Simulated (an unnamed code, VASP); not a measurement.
**Cross-check of MgF2 (Sellaite) between VASP and the unnamed code**

Aim: how closely do two programs agree when they are given the same cell, functional and k mesh? The cell is taken from a series of runs on this material, whose earlier steps may have relaxed, scaled, displaced or heated it; both programs get it as it stands.

Calculated with the unnamed code; plane waves, with VASP 6.6.1 beside it; PBE0.

### Step 1. The starting structure

Symmetry: P4_2/mnm, No. 136, tetragonal system. Conventional cell: a = 4.625 Å, b = 4.625 Å, c = 3.052 Å, α = 90.00°, β = 90.00°, γ = 90.00°. Nearest to Mg lie 6 F at 1.98 to 2.00 Å. Nearest to F lie 3 Mg at 1.98 to 2.00 Å. Farther neighbours and most contacts between anions are not listed.

### Step 2. The unnamed code: single point, PBE0

The unnamed code runs on its default PAW (the set named soft_2) files.

With cell and atoms fixed, the geometry can't cause a difference; cores, projectors, grids and the points listed under the comparison can.

input.yaml reads:

```yaml
crystal:
  lattice:
    - [4.625, 0.0, 0.0]
    - [0.0, 4.625, 0.0]
    - [0.0, 0.0, 3.052]
  atoms:
    - { symbol: Mg, position: [0.0, 0.0, 0.0] }
    - { symbol: Mg, position: [0.5, 0.5, 0.5] }
    - { symbol: F, position: [0.303, 0.303, 0.0] }
    - { symbol: F, position: [0.197, 0.803, 0.5] }
    - { symbol: F, position: [0.697, 0.697, 0.0] }
    - { symbol: F, position: [0.803, 0.197, 0.5] }
kpoints:
  mp_grid: { grid: [4, 4, 6] }
  band_path:
    path:
      - [0.0, 0.0, 0.0]
      - [0.0, 0.5, 0.0]
      - [0.5, 0.5, 0.0]
      - [0.0, 0.0, 0.5]
      - [0.0, 0.5, 0.5]
      - [0.5, 0.5, 0.5]
    npoints: 1
hamiltonian:
  xc: pbe0
scf:
  occupations: { method: fixed }
  n_extra_bands: 6
output:
  eigenvalues: true
  write_density: true
  write_potential: true
  elf: true
  volumetric_format: npy
```

On the command line:

```sh
> dft run input.yaml --threads 3 --pin off --max-ram 92160MiB --backend cuda --events-out ev --progress --plain --runs-dir out --devices 1 --max-vram 13GiB
```

Numbers of over 12 decimals in the logs are rounded to 6 here.

The program printed:

```text
scf.n_extra_bands = 6 over 24 filled bands (N_el = 48.0): the run solves 30 bands
GPUs: using 1 of 1 available (devices: 1).
Engine: dft, x86_64-unknown-linux-gnu
Pseudopotentials: kind: paw
Pseudopotential: Mg, paw, valence charge 10, recommended cutoff 420 eV (normal), Mg.paw
Pseudopotential: F, paw, valence charge 7, recommended cutoff 420 eV (normal), F.paw
Functional definition: PBE0
  parameter a = 0.25
  parameter kappa = 0.804
  parameter beta = 0.066725
  exchange = (1 - a)*pbe_x(kappa = kappa, mu = beta*pi^2/3) + a*exact_x
  correlation = pbe_c(beta = beta)
davidson cushion auto → on  (no smearing: the cushion is to keep the highest requested band from converging to the state above it; pin scf.eigensolver.cushion to override)
device memory: the entry about to start is reckoned to put 0.8 GiB on a device that reports 47.4 GiB free (of which the cap on the GPU budget leaves the run 13.0 GiB)
GPU FFT provider: cuFFT
GPU libraries: cuBLAS 13.8.2, cuFFT 12.4.0, cuSOLVER 12.3.4
Crystal: 6 atoms, lattice volume = 65.284 Å³
Basis set: ecut = 420 eV, 1259 PW (Γ)
Bands: 30, of which v1, the nominal top of the filled ones, is band 24 counted from 1 (23 counted from 0)
Symmetry: 16 space group operations
Space group: P42/mnm (ITA 136), of the structure as read, at distance tolerance 4.0e-5 Å
k-points: 24 of 96
Non-local potential: Mg, projectors of the file, l = 0: 3, l = 1: 2, l = 2: 1
Non-local potential: F, projectors of the file, l = 0: 2, l = 1: 2, l = 2: 1
PAW form: soft (Blöchl's): semilocal exchange-correlation on the pseudo side does not see the compensation charge
PAW frozen core: Mg, regenerated for the run's functional, and the local potential with it (the file was generated under x = pbe(κ = 0.804, μ = 0.219515), c = pbe(β = 0.066725))
PAW frozen core: F, regenerated for the run's functional, and the local potential with it (the file was generated under x = pbe(κ = 0.804, μ = 0.219515), c = pbe(β = 0.066725))
PAW one-centre angular grid: Mg, 110 points (default); XC on 64 Gauss nodes
PAW one-centre angular grid: F, 110 points (default); XC on 64 Gauss nodes
Initial density: superposition of atomic densities (neutral atoms: chi_scale 0, normalization atom), corrected by the library's trained network
Initial wavefunctions: pseudopotential atomic-orbital guess
GPU buffer pool allocated for 24576 grid points (all kernels)
GPU transforms: local potential and band sums: pruned to the plane-wave sphere, on 32×32×24
Functional: x = pbe(κ = 0.804, μ = 0.219515), c = pbe(β = 0.066725), warm-up for x = 0.75 pbe(κ = 0.804, μ = 0.219515) + 0.25 exact, c = pbe(β = 0.066725)
SCF iter   1: F=—  HF=-7091.072895 eV  |F-HF|=—  |Δ(HF+E_count)|=         —  Δρ=7.33e-4  dr2=1.98e-4  ethr=1.77e-3  ⟨swp⟩=2.0  Hψ=4869  notcnv=0
preconditioner: auto → none  [insulator: Δε(μ)=7.124 eV  Ē_g=19.744 eV  n_scr=18 (ndim 8)  ℏωp=26.0 eV  f_vac=0.092]
SCF iter   2: F=-7091.073438 eV  HF=-7091.073298 eV  |F-HF|=1.40e-4  |Δ(HF+E_count)|=   4.04e-4  Δρ=3.38e-4  dr2=3.84e-5  ethr=4.12e-7  ⟨swp⟩=5.2  Hψ=2226  notcnv=0  defer=5
SCF 1 stopped early in 2 iterations: F = -7091.073438 eV  dr2 = 3.84e-5
  greatest PAW one-centre occupation: 1.000 electrons in one spin orbital (limit 2), on the Mg atom at site 1 (counted from 0), in its partial waves of l = 0
device memory: the entry about to start is reckoned to put 1.3 GiB (of the 1.3 GiB reckoned in all, the device holds 0.1 GiB already) on a device that reports 48.1 GiB free (of which the cap on the GPU budget leaves the run 12.9 GiB)
GPU FFT provider: cuFFT
GPU libraries: cuBLAS 13.8.2, cuFFT 12.4.0, cuSOLVER 12.3.4
Initial density: handed on by an earlier stage of this run
Initial wavefunctions: those handed on with the density
GPU buffer pool allocated for 24576 grid points (all kernels)
GPU transforms: local potential and band sums: pruned to the plane-wave sphere, on 32×32×24
Functional: x = 0.75 pbe(κ = 0.804, μ = 0.219515) + 0.25 exact, c = pbe(β = 0.066725)
Exchange kernel: α = 0.2500, full range, Wigner–Seitz truncation, v(0) = 11649.9510 eV·Å³, q-mesh 4×4×6, nearest image of the exchange supercell L = 18.31 Å, pair-density grid 30×30×20, without the augmentation charges, whose exchange is taken in its separable form by FFT convolution over the k-point mesh (sized by the pseudopotential files, 32×32×24 at the most), smooth part of the exact exchange by density-matrix convolution in up to 1.95 GiB of GPU memory as planned if the GPU has room (build and FFT work areas not counted)
Frozen-core exchange: fock
SCF iter   1: F=—  HF=-7092.055867 eV  |F-HF|=—  |Δ(HF+E_count)|=         —  Δρ=7.82e-3  dr2=3.33e-2  ethr=8.00e-7  ⟨swp⟩=6.8  Hψ=3544  notcnv=0
preconditioner: auto → none  [insulator: Δε(μ)=10.253 eV  Ē_g=23.468 eV  n_scr=18 (ndim 8)  ℏωp=26.0 eV  f_vac=0.092]
SCF iter   2: F=—  HF=-7092.045672 eV  |F-HF|=—  |Δ(HF+E_count)|=   1.02e-2  Δρ=4.45e-3  dr2=4.51e-3  ethr=8.00e-7  ⟨swp⟩=4.0  Hψ=2731  notcnv=0
SCF iter   3: F=—  HF=-7092.056587 eV  |F-HF|=—  |Δ(HF+E_count)|=   1.09e-2  Δρ=1.95e-3  dr2=1.85e-3  ethr=8.00e-7  ⟨swp⟩=3.9  Hψ=2374  notcnv=0
SCF iter   4: F=—  HF=-7092.056036 eV  |F-HF|=—  |Δ(HF+E_count)|=   5.51e-4  Δρ=4.17e-4  dr2=1.11e-4  ethr=8.00e-7  ⟨swp⟩=3.0  Hψ=2187  notcnv=0
SCF iter   5: F=—  HF=-7092.056205 eV  |F-HF|=—  |Δ(HF+E_count)|=   1.69e-4  Δρ=2.84e-4  dr2=4.07e-5  ethr=1.64e-7  ⟨swp⟩=3.6  Hψ=1761  notcnv=0
iter 6 solved again at ethr=5.81e-10 eV; its pass at ethr=7.62e-8 eV (dr2=2.79e-7 eV) is discarded
SCF iter   6: F=-7092.056194 eV  HF=-7092.056194 eV  |F-HF|=1.44e-7  |Δ(HF+E_count)|=   1.11e-5  Δρ=3.45e-5  dr2=4.37e-6  ethr=5.81e-10  ⟨swp⟩=3.7  Hψ=3857  notcnv=0
SCF 2 stopped early in 6 iterations: F = -7092.056194 eV  dr2 = 4.37e-6
  greatest PAW one-centre occupation: 1.000 electrons in one spin orbital (limit 2), on the Mg atom at site 0 (counted from 0), in its partial waves of l = 0
hybrid outer 1: dexx = +1.328e-2 eV, tail = 1.30e-4 eV
GPU FFT provider: cuFFT
GPU libraries: cuBLAS 13.8.2, cuFFT 12.4.0, cuSOLVER 12.3.4
GPU buffer pool allocated for 24576 grid points (all kernels)
GPU transforms: local potential and band sums: pruned to the plane-wave sphere, on 32×32×24
Exchange kernel: α = 0.2500, full range, Wigner–Seitz truncation, v(0) = 11649.9510 eV·Å³, q-mesh 4×4×6, nearest image of the exchange supercell L = 18.31 Å, pair-density grid 30×30×20, without the augmentation charges, whose exchange is taken in its separable form by FFT convolution over the k-point mesh (sized by the pseudopotential files, 32×32×24 at the most), smooth part of the exact exchange by density-matrix convolution in up to 1.95 GiB of GPU memory as planned if the GPU has room (build and FFT work areas not counted)
Frozen-core exchange: fock
SCF iter   1: F=—  HF=-7092.056631 eV  |F-HF|=—  |Δ(HF+E_count)|=         —  Δρ=6.43e-5  dr2=2.86e-6  ethr=1.35e-6  ⟨swp⟩=2.6  Hψ=1615  notcnv=0
preconditioner: auto → none  [insulator: Δε(μ)=10.214 eV  Ē_g=23.412 eV  n_scr=18 (ndim 8)  ℏωp=26.0 eV  f_vac=0.108]
SCF iter   2: F=—  HF=-7092.056630 eV  |F-HF|=—  |Δ(HF+E_count)|=   7.00e-7  Δρ=3.19e-5  dr2=3.24e-7  ethr=4.13e-9  ⟨swp⟩=3.9  Hψ=2370  notcnv=0
iter 3 solved again at ethr=1.80e-11 eV; its pass at ethr=5.21e-10 eV (dr2=8.66e-9 eV) is discarded
SCF iter   3: F=-7092.056631 eV  HF=-7092.056631 eV  |F-HF|=1.04e-8  |Δ(HF+E_count)|=   7.22e-7  Δρ=6.44e-6  dr2=9.11e-9  ethr=1.80e-11  ⟨swp⟩=2.7  Hψ=3791  notcnv=0
SCF 3 converged in 3 iterations: F = -7092.056631 eV  dr2 = 9.11e-9
hybrid outer 2: dexx = +8.906e-7 eV, tail = 7.91e-8 eV, Δε = 2.76e-3 eV (about 1.38e-4 eV left of the loop's levels)
the search or the solves at the SCF's close seem to have found levels that the self-consistency loop had missed (the run counts 1). By its estimate they hold under 1e-12 electrons; where the run keeps them, the occupations were computed again with them
device memory: the entry about to start is reckoned to put 0.4 GiB on a device that reports 52.4 GiB free (of which the cap on the GPU budget leaves the run 13.0 GiB)
NSCF: frozen V_eff on 6 k-points
hybrid SCF converged: 2 outer / 9 inner (+2 warm-up), last move |dexx| = 8.91e-7 eV, tail = 7.91e-8 eV
Stability not checked: this state was not tested for a lower state beside it, because the functional holds exact exchange (a hybrid, or Hartree-Fock), whose exchange loop this test does not read (fock_operator; see scf.lower_state_search)
Free energy (F): -7092.056631 eV
Frozen-core exchange: fock
Harris-Foulkes:  -7092.056631 eV  (|F-HF|=1.04e-8)
Internal energy: -7092.056631 eV  (E = F + TS)
E sigma→0 (E₀):  -7092.056631 eV
Fermi energy:    0.239342 eV
--- Per-component energies (eV) ---
  E_band       = -975.652235
  E_kinetic    = 994.780496
  E_local      = -5314.158185  (includes V_loc(G=0)·N_el)
  E_nonlocal   = 477.731870
  E_hartree    = 1919.965811
  E_xc         = -294.077061
  E_vxc        = -377.291032  (∫ρ·V_xc dr)
  E_exx        = -231.084969  (= α·E_x^exact, valence–valence)
  E_paw        = -1245.474618  (= ΣΔE_a)
  E_vpaw       = -134.490433  (= ΣTr[D̂ρ^β])
  E_aug_tail   = 0.008312  (compensation charges beyond the density's cutoff)
  E_ewald      = -3399.564823
  E_core_change = -0.183463  (= ΣΔE_core)
  E_smearing   = -0.000000  (= −TS)
  E_closure    = -0.000000  (closes the sum)
  Σ components = -7092.056631   (vs F -7092.056631, Δ=-9.09e-13)
--- Band table (eV; the first three rows and the last of 24) ---
  k-point 0: bands = [... 20 lower, -0.4344, -0.0493, -0.0493, 0.2393, 10.4523, 15.7192, 15.7192, 17.2050, ... 2 higher]
  k-point 1: bands = [... 20 lower, -0.9206, -0.1501, -0.1501, 0.0972, 11.2650, 16.3511, 16.3511, 17.5414, ... 2 higher]
  k-point 2: bands = [... 20 lower, -1.3573, -0.4198, -0.4198, -0.3233, 13.1610, 17.1677, 17.7159, 17.7159, ... 2 higher]
  k-point 23: bands = [... 20 lower, -0.4065, -0.4065, -0.2361, -0.2361, 16.7199, 16.7199, 16.9394, 16.9394, ... 2 higher]
```

Elapsed: 45 s, on 1 × NVIDIA H100 80GB HBM3 (shared by up to 6 runs) with 3 threads of AMD EPYC 7R13 (Zen 3), shared host; peak memory 1.3 GiB.

The column dr2 measures how far the density is from self-consistency, as an energy; F and HF (Harris–Foulkes) agree once it is small.

### Step 3. VASP: single point, PBE0

The same cell, functional and mesh now go to VASP, with its own data sets.

Lines of VASP's logs that name or quote its potential files are left out.

The run reads the wave functions of an earlier VASP run, which isn't shown here.

INCAR reads:

```
SYSTEM = MgF2
PREC = Accurate
ENCUT = 520
EDIFF = 1E-06
NELM = 100
ISMEAR = 0
SIGMA = 0.01
LREAL = .FALSE.
ALGO = Normal
LHFCALC = .TRUE.
AEXX = 0.25
GGA = PE
LASPH = .TRUE.
NBANDS = 22
PRECFOCK = Fast
LORBIT = 11
LWAVE = .FALSE.
LCHARG = .FALSE.
KPAR = 8
ISIF = 2
```

POSCAR reads:

```
MgF2
1.0
    4.6250000000      0.0000000000      0.0000000000
    0.0000000000      4.6250000000      0.0000000000
    0.0000000000      0.0000000000      3.0520000000
Mg F
2 4
Direct
    0.0000000000      0.0000000000      0.0000000000
    0.5000000000      0.5000000000      0.5000000000
    0.3030000000      0.3030000000      0.0000000000
    0.1970000000      0.8030000000      0.5000000000
    0.6970000000      0.6970000000      0.0000000000
    0.8030000000      0.1970000000      0.5000000000
```

KPOINTS reads:

```
Automatic mesh
0
Gamma
4 4 6
0 0 0
```

The projector-augmented-wave data sets are Mg and F (PBE family, release 64).

On the command line:

```sh
> mpirun -np 8 vasp_std
```

The program printed:

```text
[banner, memory and clock lines left out]
running    8 mpi-ranks, on    1 nodes
 distrk:  each k-point on    1 cores,    8 groups
 distr:  one band on    1 cores,    1 groups

 POSCAR found type information on POSCAR MgF
 POSCAR found :  2 types and       6 ions
|                                                                             |
|           W    W    AA    RRRRR   N    N  II  N    N   GGGG   !!!           |
|           W    W   A  A   R    R  NN   N  II  NN   N  G    G  !!!           |
|           W    W  A    A  R    R  N N  N  II  N N  N  G       !!!           |
|           W WW W  AAAAAA  RRRRR   N  N N  II  N  N N  G  GGG   !            |
|           WW  WW  A    A  R   R   N   NN  II  N   NN  G    G                |
|           W    W  A    A  R    R  N    N  II  N    N   GGGG   !!!           |
|                                                                             |
|     For optimal performance we recommend to set                             |
|       NCORE = 2 up to number-of-cores-per-socket                            |
|     NCORE specifies how many cores store one orbital (NPAR=cpu/NCORE).      |
|     This setting can greatly improve the performance of VASP for DFT.       |
|     The default, NCORE=1 might be grossly inefficient on modern             |
|     multi-core architectures or massively parallel machines. Do your        |
|     Unfortunately you need to use the default for GW and RPA                |
|     calculations (for HF NCORE is supported but not extensively tested      |
|     yet).                                                                   |
|                                                                             |

 LDA part: xc-table for (Slater+PW92), standard interpolation
 found WAVECAR, reading the header
 POSCAR, INCAR and KPOINTS ok, starting setup
 FFT: planning ... GRIDC
 FFT: planning ... GRID_SOFT
 FFT: planning ... GRID
 reading WAVECAR
 the WAVECAR file was read successfully
 initial charge from wavefunction
 entering main loop
       N       E                     dE             d eps       ncg     rms          rms(c)
DAV:   1    -0.397395463144E+02   -0.39740E+02   -0.50350E-01  1056   0.672E+00    0.546E-01
DAV:   2    -0.397423419862E+02   -0.27957E-02   -0.18167E-02  1266   0.105E+00    0.339E-01
DAV:   3    -0.397399726621E+02    0.23693E-02   -0.54961E-03  1260   0.547E-01    0.215E-01
DAV:   4    -0.397397782521E+02    0.19441E-03   -0.50925E-04  1248   0.154E-01    0.146E-01
DAV:   5    -0.397396361944E+02    0.14206E-03   -0.53138E-05  1266   0.834E-02    0.826E-02
DAV:   6    -0.397395915307E+02    0.44664E-04   -0.29781E-05  1224   0.621E-02    0.449E-02
DAV:   7    -0.397395781340E+02    0.13397E-04   -0.57365E-06  1242   0.276E-02    0.261E-02
DAV:   8    -0.397395738601E+02    0.42739E-05   -0.22980E-06   944   0.152E-02    0.158E-02
DAV:   9    -0.397395727438E+02    0.11163E-05   -0.10916E-06   828   0.108E-02    0.965E-03
DAV:  10    -0.397395725177E+02    0.22610E-06   -0.37229E-07   666   0.676E-03
   1 F= -.39739573E+02 E0= -.39739573E+02  d E =-.130519E-11
```

(Continued in part 2 of 2.)

[Lines on the potential files, build, host, timing and source positions are cut from VASP's logs without a mark.]

[Logs are printed without paths, hosts, clocks, repeated set-up lines and the standing remarks that a program may print on its own settings, such as how far it seeks lower states.]

[Hosts, paths, dates, database ids (printed as entryN), source tags and the programs' standing remarks are cut or masked in the printed files.]

[VASP runs that did not converge can be left out without a line of their own.]
